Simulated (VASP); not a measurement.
# Ag3Au (Pm-3m) in VASP: further runs, part 2 of 2

VASP 6.6.1.

### 3 Single point, r2SCAN (16.80 Å³/atom)

This run uses another cell than the first one, of 16.80 Å³/atom.

POSCAR

```
Ag3Au
1.0
    4.0658704632      0.0000000000      0.0000000000
    0.0000000000      4.0658704632      0.0000000000
    0.0000000000      0.0000000000      4.0658704632
Ag Au
3 1
Direct
    0.5000000000      0.0000000000      0.5000000000
    0.0000000000      0.5000000000      0.5000000000
    0.5000000000      0.5000000000      0.0000000000
    0.0000000000      0.0000000000      0.0000000000
```

INCAR.step1

```
PREC = Accurate ; ENCUT = 520
ISMEAR = 0 ; SIGMA = 0.1
LREAL = False ; LASPH = True
NELM = 100 ; NBANDS = 30
GGA = PE ; ALGO = Normal
EDIFF = 1E-4 ; LWAVE = True
LCHARG = False
```

INCAR.step2

```
PREC = Accurate ; ENCUT = 520
EDIFF = 1E-6 ; ISMEAR = 0
SIGMA = 0.1 ; LREAL = False
LASPH = True ; NELM = 100
ALGO = Normal ; ISIF = 2
LWAVE = False ; LCHARG = True
METAGGA = R2SCAN ; LMIXTAU = True
LELF = True ; LVHAR = True
NBANDS = 30 ; ISTART = 1
```

KPOINTS

```
Automatic mesh
0
Gamma
  10 10 10
```

Potentials or basis: VASP PAW PBE potentials, release 64 (Ag, Au).

On the command line:

```
$ cat potpaw_PBE.64/Ag/POTCAR potpaw_PBE.64/Au/POTCAR > POTCAR
$ cp INCAR.step1 INCAR
$ mpirun -np 1 vasp_std > vasp.out
$ cp INCAR.step2 INCAR
$ mpirun -np 1 vasp_std > vasp.out
```

OUTCAR:

```text
PREC = Accurate
   ENCUT = 520
   EDIFF = 1E-6
   ISMEAR = 0
   LREAL = False
   LASPH = True
   NELM = 100
   ISIF = 2
   METAGGA = R2SCAN
   ISTART = 1

 ion  position               nearest neighbor table
   1  0.500  0.000  0.500-   2 2.88   3 2.88   4 2.88   3 2.88   4 2.88   2 2.88   3 2.88   3 2.88
                             2 2.88   4 2.88   4 2.88   2 2.88
   2  0.000  0.500  0.500-   1 2.88   3 2.88   4 2.88   3 2.88   4 2.88   1 2.88   4 2.88   4 2.88
                             1 2.88   3 2.88   3 2.88   1 2.88
   3  0.500  0.500  0.000-   1 2.88   2 2.88   4 2.88   1 2.88   2 2.88   1 2.88   4 2.88   1 2.88
                             2 2.88   4 2.88   2 2.88   4 2.88
   4  0.000  0.000  0.000-   1 2.88   2 2.88   3 2.88   1 2.88   2 2.88   2 2.88   3 2.88   2 2.88
                             1 2.88   3 2.88   1 2.88   3 2.88

  LATTYP: Found a simple cubic cell.
 ALAT       =     4.0658704632

  Lattice vectors:

 A1 = (   4.0658704632,   0.0000000000,   0.0000000000)
 A2 = (   0.0000000000,   4.0658704632,   0.0000000000)
 A3 = (   0.0000000000,   0.0000000000,   4.0658704632)

Analysis of symmetry for initial positions (statically):
=====================================================================
 Subroutine PRICEL returns:
 Original cell was already a primitive cell.

 Routine SETGRP: Setting up the symmetry group for a
 simple cubic supercell.

 Subroutine GETGRP returns: Found 48 space group operations
 (whereof 48 operations were pure point group operations)
 out of a pool of 48 trial point group operations.

The static configuration has the point symmetry O_h .

Analysis of symmetry for dynamics (positions and initial velocities):
=====================================================================
 Subroutine PRICEL returns:
 Original cell was already a primitive cell.

 Routine SETGRP: Setting up the symmetry group for a
 simple cubic supercell.

 Subroutine GETGRP returns: Found 48 space group operations
 (whereof 48 operations were pure point group operations)
 out of a pool of 48 trial point group operations.

The dynamic configuration has the point symmetry O_h .

 Subroutine INISYM returns: Found 48 space group operations
 (whereof 48 operations are pure point group operations),
 and found     1 'primitive' translations

----------------------------------------------------------------------------------------

                                     Primitive cell

  volume of cell :      67.2141

  direct lattice vectors                    reciprocal lattice vectors
     4.065870463  0.000000000  0.000000000     0.245949793  0.000000000  0.000000000
     0.000000000  4.065870463  0.000000000     0.000000000  0.245949793  0.000000000
     0.000000000  0.000000000  4.065870463     0.000000000  0.000000000  0.245949793

  length of vectors
     4.065870463  4.065870463  4.065870463     0.245949793  0.245949793  0.245949793

  position of ions in fractional coordinates (direct lattice)
     0.500000000  0.000000000  0.500000000
     0.000000000  0.500000000  0.500000000
     0.500000000  0.500000000  0.000000000
     0.000000000  0.000000000  0.000000000

  ion indices of the primitive-cell ions
   primitive index   ion index
[... 28 lines left out ...]

 Found     56 irreducible k-points:

 Following reciprocal coordinates:
            Coordinates               Weight
  0.000000  0.000000  0.000000      1.000000
  0.100000  0.000000  0.000000      6.000000
  0.200000  0.000000  0.000000      6.000000
  0.300000  0.000000  0.000000      6.000000
  0.400000  0.000000  0.000000      6.000000
  0.500000  0.000000  0.000000      3.000000
[... 16 lines left out ...]
  0.200000  0.100000  0.100000     24.000000
  0.300000  0.100000  0.100000     24.000000
 [... further k-points ...]
   k-points           NKPTS =     56   k-points in BZ     NKDIM =     56   number of bands    NBANDS=     30
   number of dos      NEDOS =    301   number of ions     NIONS =      4
   total plane-waves  NPLWV =  27000
   dimension x,y,z NGX =    30 NGY =   30 NGZ =   30
   dimension x,y,z NGXF=    60 NGYF=   60 NGZF=   60
   ions per type =               3   1
   NGX,Y,Z   is equivalent  to a cutoff of  12.27, 12.27, 12.27 a.u.
   NGXF,Y,Z  is equivalent  to a cutoff of  24.53, 24.53, 24.53 a.u.
 SYSTEM =  unknown system
   PREC   = accura    normal or accurate (medium, high low for compatibility)
   ISTART =      1    job   : 0-new  1-cont  2-samecut
   ICHARG =      0    charge: 1-file 2-atom 10-const
   ISPIN  =      1    spin polarized calculation?
   LNONCOLLINEAR =      F non collinear calculations
   LSORBIT =      F    spin-orbit coupling
   LASPH  =      T    aspherical Exc in radial PAW
   ENCUT  =  520.0 eV  38.22 Ry    6.18 a.u.   7.56  7.56  7.56*2*pi/ulx,y,z
   NELM   =    100;   NELMIN=  2; NELMDL=  0     # of ELM steps
   EDIFF  = 0.1E-05   stopping-criterion for ELM
   LREAL  =      F    real-space projection
   EDIFFG = 0.1E-04   stopping-criterion for IOM
   NSW    =      0    number of steps for IOM
   IBRION =     -1    ionic relax: 0-MD 1-quasi-New 2-CG
   NFREE  =      0    steps in history (QN), initial steepest desc. (CG)
   ISIF   =      2    stress and relaxation
   ISYM   =      2    0-nonsym 1-usesym 2-fastsym
   POTIM  = 0.5000    time-step for ionic-motion
   TEBEG  =    0.0;   TEEND  =   0.0 temperature during run
   PSTRESS=    0.0 pullay stress
   NELECT =      44.0000    total number of electrons
   NUPDOWN=      -1.0000    fix difference up-down
   EMIN   =  10.00;   EMAX   =-10.00  energy-range for DOS
   EFERMI =   0.00;   METHOD = LEGACY
   ISMEAR =     0;   SIGMA  =   0.10  broadening in eV -4-tet -1-fermi 0-gaus
   EFERMI_NEDOS =   21; number of points for ismear=-14 and -15
   IALGO  =     38    algorithm
   IMIX   =      4    mixing-type and parameters
     AMIX     =   0.40;   BMIX     =  1.00
     AMIX_MAG =   1.60;   BMIX_MAG =  1.00
  volume/ion in A,a.u.               =      16.80       113.40
  Fermi-wavevector in a.u.,A,eV,Ry     =   1.421474  2.686196 27.491765  2.020588
  Thomas-Fermi vector in A             =   2.542280
   LORBIT       =      0    0 simple, 1 ext, 2 COOP (PROOUT), +10 PAW based schemes
   METAGGA = R2SCAN    functional components
   LHFCALC =     F    Hartree Fock is set to
   AEXX    =    0.0000 exact exchange contribution
   IVDW    =     0    specifies the selected vdW correction
   LEPSILON=     F    determine dielectric tensor
   LRPA    =     F    only Hartree local field effects (RPA)
 non-spin polarized calculation
 Gauss-broadening in eV      SIGMA  =   0.10
  energy-cutoff  :      520.00
  volume of cell :       67.21
 maximum number of plane-waves:      1856
   NGX = 15   NGY = 15   NGZ = 15

 number of electron      43.9999979 magnetization

 Free energy of the ion-electron system (eV)
  ---------------------------------------------------
  ext. energy  EPLUGINS =         0.00000000
  ---------------------------------------------------
  free energy    TOTEN  =      -114.87137008 eV

  energy without entropy =     -114.86521781  energy(sigma->0) =     -114.86829395

 E-fermi :   8.8453     XC(G=0): -13.2279

 val. band max:        8.8426657070   @ k =   0.3000   0.3000   0.1000
 cond. band min:       8.8497853932   @ k =   0.5000   0.5000   0.2000
 fundamental gap:      0.0071196862
 Fermi energy:         8.8453363491

 k-point     1 :       0.0000    0.0000    0.0000
  band No.  band energies     occupation
      1       0.1545      2.00000
      2       1.8577      2.00000
      3       1.8577      2.00000
      4       1.8781      2.00000
      5       2.0113      2.00000
      6       2.0113      2.00000
[... 781 lines left out ...]
     29      19.8249      0.00000
     30      19.9189      0.00000

 [... further k-points ...]

------------------------ aborting loop because EDIFF is reached ----------------------------------------

  FORCE on cell =-STRESS in cart. coord.  units (eV):
  Direction    XX          YY          ZZ          XY          YZ          ZX
  --------------------------------------------------------------------------------------
  -------------------------------------------------------------------------------------
  Total        1.6951923      1.6951923      1.6951923     -0.0000000      0.0000000     -0.0000000
  in kB       40.4081476     40.4081476     40.4081476     -0.0000000      0.0000000     -0.0000000
  external PRESSURE =      40.4081476 kB  Pullay stress =       0.0000000 kB

 VOLUME and BASIS-vectors are now :
 -----------------------------------------------------------------------------
  energy-cutoff  :      520.00
  volume of cell :       67.21
      direct lattice vectors                 reciprocal lattice vectors
     4.065870463  0.000000000  0.000000000     0.245949793  0.000000000  0.000000000
     0.000000000  4.065870463  0.000000000     0.000000000  0.245949793  0.000000000
     0.000000000  0.000000000  4.065870463     0.000000000  0.000000000  0.245949793

 POSITION                                       TOTAL-FORCE (eV/Angst)
 -----------------------------------------------------------------------------------
      2.03294      0.00000      2.03294         0.000000      0.000000      0.000000
      0.00000      2.03294      2.03294         0.000000      0.000000      0.000000
      2.03294      2.03294      0.00000         0.000000      0.000000      0.000000
      0.00000      0.00000      0.00000         0.000000      0.000000      0.000000
 -----------------------------------------------------------------------------------
    total drift:                                0.000000      0.000000     -0.000000

  FREE ENERGIE OF THE ION-ELECTRON SYSTEM (eV)
  ---------------------------------------------------
  free  energy   TOTEN  =      -114.8713700767 eV

  energy  without entropy=     -114.8652178141  energy(sigma->0) =     -114.86829395
```

It took 2.9 min on 1 thread of Intel Xeon 6975P-C (Granite Rapids), shared host; peak memory 0.24 GiB.

Results:

- Free energy: -114.8714 eV
- Pressure: 4.0 GPa
- Band gap on the k mesh: zero (bands 22 and 23 overlap by 2.24 eV)

Caveat: the cell stands under pressure; the PAW data sets were made with another functional, which shifts forces and pressure a little; spin-orbit coupling is left out, which moves the levels of the heavy elements.
